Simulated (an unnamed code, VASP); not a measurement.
# Cross-check of SnO2 between VASP and the unnamed code, part 2 of 3

Aim: how closely do two programs agree when they are given the same cell, functional and k mesh? The cell is taken from a series of runs on this material, whose earlier steps may have relaxed, scaled, displaced or heated it; both programs get it as it stands.

VASP 6.6.1 and the unnamed code.

So far: Starting point; VASP: zone-centre phonons, PBEsol.

## (2) VASP: zone-centre phonons, PBEsol (continued)

Level of this step: PBEsol; plane waves and PAW (Sn_d, O) (VASP).

From OUTCAR (step 2):

```text
ion  position               nearest neighbor table
   1  0.000  0.000  0.500-   3 2.10   5 2.10   3 2.10   5 2.10   3 2.10   5 2.10
   2  0.000  0.000  0.000-   4 2.10   6 2.10   4 2.10   6 2.10   4 2.10   6 2.10
   3  0.667  0.333  0.420-   1 2.10   1 2.10   1 2.10
   4  0.667  0.333  0.080-   2 2.10   2 2.10   2 2.10
   5  0.333  0.667  0.580-   1 2.10   1 2.10   1 2.10
   6  0.333  0.667  0.920-   2 2.10   2 2.10   2 2.10

  LATTYP: Found a hexagonal cell.
 ALAT       =     3.1914188699
 C/A-ratio  =     3.9432844647

 Subroutine GETGRP returns: Found 24 space group operations
 (whereof 12 operations were pure point group operations)

The static configuration has the point symmetry D_3d.
 The point group associated with its full space group is D_6h.

 Found     24 irreducible k-points:

   k-points           NKPTS =     24   k-points in BZ     NKDIM =     24   number of bands    NBANDS=     32

   dimension x,y,z NGX =    28 NGY =   28 NGZ =  108
   dimension x,y,z NGXF=    56 NGYF=   56 NGZF=  216

   ENCUT  =  600.0 eV  44.10 Ry    6.64 a.u.   6.37  6.37 25.13*2*pi/ulx,y,z

   NELECT =      52.0000    total number of electrons

 k-points in reciprocal lattice and weights: Automatic mesh
   0.00000000  0.00000000  0.00000000       0.006
   0.11111111 -0.00000000  0.00000000       0.037
   0.22222222 -0.00000000  0.00000000       0.037
   0.33333333  0.00000000  0.00000000       0.037
   0.44444444 -0.00000000  0.00000000       0.037
   0.11111111  0.11111111  0.00000000       0.037
   0.22222222  0.11111111  0.00000000       0.074
   0.33333333  0.11111111  0.00000000       0.074
   0.44444444  0.11111111  0.00000000       0.037
[...]
0.33333333  0.22222222  0.50000000       0.074
   0.33333333  0.33333333  0.50000000       0.012

 average (electrostatic) potential at core
       1-104.1530       2-104.1530       3 -72.6724       4 -72.6724       5 -72.6724
       6 -72.6724

  Total        0.4263514      0.4263514      0.0886391     -0.0000000      0.0000000      0.0000000
  in kB        6.1537253      6.1537253      1.2793689     -0.0000000      0.0000000      0.0000000
  external PRESSURE =       4.5289398 kB  Pullay stress =       0.0000000 kB

  energy-cutoff  :      600.00
  volume of cell :      111.00
      direct lattice vectors                 reciprocal lattice vectors
     3.191418870  0.000000000  0.000000000     0.313340254  0.180907080  0.000000000
    -1.595709435  2.763849815  0.000000000     0.000000000  0.361814160  0.000000000
     0.000000000  0.000000000 12.584672450     0.000000000  0.000000000  0.079461742

 POSITION                                       TOTAL-FORCE (eV/Angst)
[...]
2     0.00000    -2.21941    -0.00000
    3     0.00000     0.00000    -0.70575

 Eigenvectors and eigenvalues of the dynamical matrix
 ----------------------------------------------------

   1 f  =   16.234441 THz   102.003999 2PiTHz  541.522653 cm-1    67.140222 meV
             X         Y         Z           dx          dy          dz
      0.000000  0.000000  6.292336     0.000000    0.000000    0.325370
      0.000000  0.000000  0.000000    -0.000000    0.000000   -0.325370
      1.595709  0.921283  5.287003     0.000000    0.000000   -0.443922
      1.595709  0.921283  1.005334    -0.000000    0.000000    0.443922
     -0.000000  1.842567  7.297670    -0.000000   -0.000000   -0.443922
     -0.000000  1.842567 11.579339     0.000000   -0.000000    0.443922

   2 f  =   15.163207 THz    95.273240 2PiTHz  505.790145 cm-1    62.709957 meV
             X         Y         Z           dx          dy          dz
      0.000000  0.000000  6.292336    -0.000000    0.000000    0.325648
      0.000000  0.000000  0.000000     0.000000   -0.000000    0.325648
      1.595709  0.921283  5.287003    -0.000000    0.000000   -0.443821
      1.595709  0.921283  1.005334     0.000000   -0.000000   -0.443821
     -0.000000  1.842567  7.297670     0.000000   -0.000000   -0.443821
     -0.000000  1.842567 11.579339    -0.000000    0.000000   -0.443821

   3 f  =   14.752605 THz    92.693348 2PiTHz  492.093918 cm-1    61.011842 meV
             X         Y         Z           dx          dy          dz
      0.000000  0.000000  6.292336    -0.000000    0.000000   -0.000000
      0.000000  0.000000  0.000000    -0.000000   -0.000000   -0.000000
      1.595709  0.921283  5.287003    -0.000000    0.000000   -0.500000
      1.595709  0.921283  1.005334    -0.000000   -0.000000   -0.500000
     -0.000000  1.842567  7.297670     0.000000   -0.000000    0.500000
     -0.000000  1.842567 11.579339     0.000000    0.000000    0.500000

   4 f  =   14.587702 THz    91.657234 2PiTHz  486.593357 cm-1    60.329860 meV
             X         Y         Z           dx          dy          dz
      0.000000  0.000000  6.292336     0.000000   -0.000000   -0.000000
      0.000000  0.000000  0.000000     0.000000    0.000000   -0.000000
      1.595709  0.921283  5.287003     0.000000   -0.000000    0.500000
      1.595709  0.921283  1.005334     0.000000    0.000000   -0.500000
     -0.000000  1.842567  7.297670    -0.000000    0.000000   -0.500000
     -0.000000  1.842567 11.579339    -0.000000   -0.000000    0.500000

   5 f  =   13.601868 THz    85.463058 2PiTHz  453.709483 cm-1    56.252781 meV
             X         Y         Z           dx          dy          dz
      0.000000  0.000000  6.292336    -0.000000   -0.000000   -0.000000
      0.000000  0.000000  0.000000    -0.000000   -0.000000    0.000000
      1.595709  0.921283  5.287003    -0.192326    0.461531    0.000000
      1.595709  0.921283  1.005334     0.192326   -0.461531    0.000000
     -0.000000  1.842567  7.297670     0.192326   -0.461531   -0.000000
     -0.000000  1.842567 11.579339    -0.192326    0.461531    0.000000

   6 f  =   13.601868 THz    85.463058 2PiTHz  453.709483 cm-1    56.252781 meV
             X         Y         Z           dx          dy          dz
      0.000000  0.000000  6.292336    -0.000000   -0.000000    0.000000
      0.000000  0.000000  0.000000     0.000000   -0.000000    0.000000
      1.595709  0.921283  5.287003    -0.461531   -0.192326   -0.000000
      1.595709  0.921283  1.005334     0.461531    0.192326    0.000000
     -0.000000  1.842567  7.297670     0.461531    0.192326    0.000000
     -0.000000  1.842567 11.579339    -0.461531   -0.192326   -0.000000

   7 f  =   13.427733 THz    84.368937 2PiTHz  447.900976 cm-1    55.532618 meV
             X         Y         Z           dx          dy          dz
      0.000000  0.000000  6.292336     0.000000   -0.000000   -0.000000
      0.000000  0.000000  0.000000     0.000000   -0.000000   -0.000000
      1.595709  0.921283  5.287003    -0.192326    0.461531    0.000000
      1.595709  0.921283  1.005334    -0.192326    0.461531    0.000000
     -0.000000  1.842567  7.297670     0.192326   -0.461531   -0.000000
     -0.000000  1.842567 11.579339     0.192326   -0.461531    0.000000

   8 f  =   13.427733 THz    84.368937 2PiTHz  447.900976 cm-1    55.532618 meV
             X         Y         Z           dx          dy          dz
      0.000000  0.000000  6.292336    -0.000000    0.000000    0.000000
      0.000000  0.000000  0.000000    -0.000000    0.000000    0.000000
      1.595709  0.921283  5.287003    -0.461531   -0.192326    0.000000
      1.595709  0.921283  1.005334    -0.461531   -0.192326   -0.000000
     -0.000000  1.842567  7.297670     0.461531    0.192326   -0.000000
     -0.000000  1.842567 11.579339     0.461531    0.192326    0.000000

   9 f  =   12.132794 THz    76.232593 2PiTHz  404.706444 cm-1    50.177181 meV
             X         Y         Z           dx          dy          dz
      0.000000  0.000000  6.292336    -0.125250    0.300566   -0.000000
      0.000000  0.000000  0.000000     0.125250   -0.300566   -0.000000
      1.595709  0.921283  5.287003     0.170721   -0.409684    0.000000
      1.595709  0.921283  1.005334    -0.170721    0.409684    0.000000
     -0.000000  1.842567  7.297670     0.170721   -0.409684   -0.000000
     -0.000000  1.842567 11.579339    -0.170721    0.409684    0.000000

  10 f  =   12.132794 THz    76.232593 2PiTHz  404.706444 cm-1    50.177181 meV
             X         Y         Z           dx          dy          dz
      0.000000  0.000000  6.292336    -0.300566   -0.125250    0.000000
      0.000000  0.000000  0.000000     0.300566    0.125250    0.000000
      1.595709  0.921283  5.287003     0.409684    0.170721   -0.000000
      1.595709  0.921283  1.005334    -0.409684   -0.170721    0.000000
     -0.000000  1.842567  7.297670     0.409684    0.170721    0.000000
     -0.000000  1.842567 11.579339    -0.409684   -0.170721   -0.000000

  11 f  =   12.130970 THz    76.221136 2PiTHz  404.645620 cm-1    50.169640 meV
             X         Y         Z           dx          dy          dz
      0.000000  0.000000  6.292336    -0.125307    0.300700   -0.000000
      0.000000  0.000000  0.000000    -0.125307    0.300700   -0.000000
      1.595709  0.921283  5.287003     0.170702   -0.409634    0.000000
      1.595709  0.921283  1.005334     0.170702   -0.409634    0.000000
     -0.000000  1.842567  7.297670     0.170702   -0.409634   -0.000000
     -0.000000  1.842567 11.579339     0.170702   -0.409634   -0.000000

  12 f  =   12.130970 THz    76.221136 2PiTHz  404.645620 cm-1    50.169640 meV
             X         Y         Z           dx          dy          dz
      0.000000  0.000000  6.292336    -0.300700   -0.125307    0.000000
      0.000000  0.000000  0.000000    -0.300700   -0.125307   -0.000000
      1.595709  0.921283  5.287003     0.409634    0.170702   -0.000000
      1.595709  0.921283  1.005334     0.409634    0.170702   -0.000000
     -0.000000  1.842567  7.297670     0.409634    0.170702    0.000000
     -0.000000  1.842567 11.579339     0.409634    0.170702    0.000000

  13 f  =    0.134536 THz     0.845314 2PiTHz    4.487634 cm-1     0.556395 meV
             X         Y         Z           dx          dy          dz
      0.000000  0.000000  6.292336    -0.246908    0.577070    0.000000
      0.000000  0.000000  0.000000     0.246908   -0.577070   -0.000000
      1.595709  0.921283  5.287003    -0.090572    0.211684    0.000000
      1.595709  0.921283  1.005334     0.090572   -0.211684   -0.000000
     -0.000000  1.842567  7.297670    -0.090572    0.211684    0.000000
     -0.000000  1.842567 11.579339     0.090572   -0.211684   -0.000000
    [... 43 further lines ...]
     -0.000000  1.842567  7.297670    -0.000000   -0.000000    0.230071
     -0.000000  1.842567 11.579339     0.000000    0.000000   -0.230071

 MACROSCOPIC STATIC DIELECTRIC TENSOR IONIC CONTRIBUTION
 ------------------------------------------------------
           4.233553    -0.000000     0.000000
          -0.000000     4.233553     0.000000
           0.000000     0.000000     0.274106
 ------------------------------------------------------

 ELASTIC MODULI CONTR FROM IONIC RELAXATION (kBar)
 Direction    XX          YY          ZZ          XY          YZ          ZX
 --------------------------------------------------------------------------------
 XX        -481.5285   -468.3443   -617.8453      0.0000      0.0000      0.0000
 YY        -468.3443   -481.5285   -617.8453      0.0000     -0.0000     -0.0000
 ZZ        -617.8453   -617.8453   -803.7555      0.0000     -0.0000     -0.0000
 XY           0.0000      0.0000      0.0000     -6.5921     -0.0000     -0.0000
 YZ           0.0000     -0.0000     -0.0000      0.0000   -729.7806      0.0000
 ZX           0.0000     -0.0000     -0.0000     -0.0000      0.0000   -666.4019
 --------------------------------------------------------------------------------

 PIEZOELECTRIC TENSOR IONIC CONTR  for field in x, y, z        (C/m^2)
          XX          YY          ZZ          XY          YZ          ZX
  --------------------------------------------------------------------------------
  x    -0.00000    -0.00000    -0.00000    -0.00000    -0.00000     0.00000
  y     0.00000     0.00000     0.00000    -0.00000     0.00000     0.00000
  z    -0.00000    -0.00000    -0.00000    -0.00000    -0.00000    -0.00000
```

[end of part 2 of 3]

[Lines on the potential files, build, host, timing and source positions are cut from VASP's logs without a mark.]

[Logs are printed without paths, hosts, clocks, repeated set-up lines and the standing remarks that a program may print on its own settings, such as how far it seeks lower states.]

[Hosts, paths, dates, database ids (printed as entryN), source tags and the programs' standing remarks are cut or masked in the printed files.]

[VASP runs that did not converge can be left out without a line of their own.]
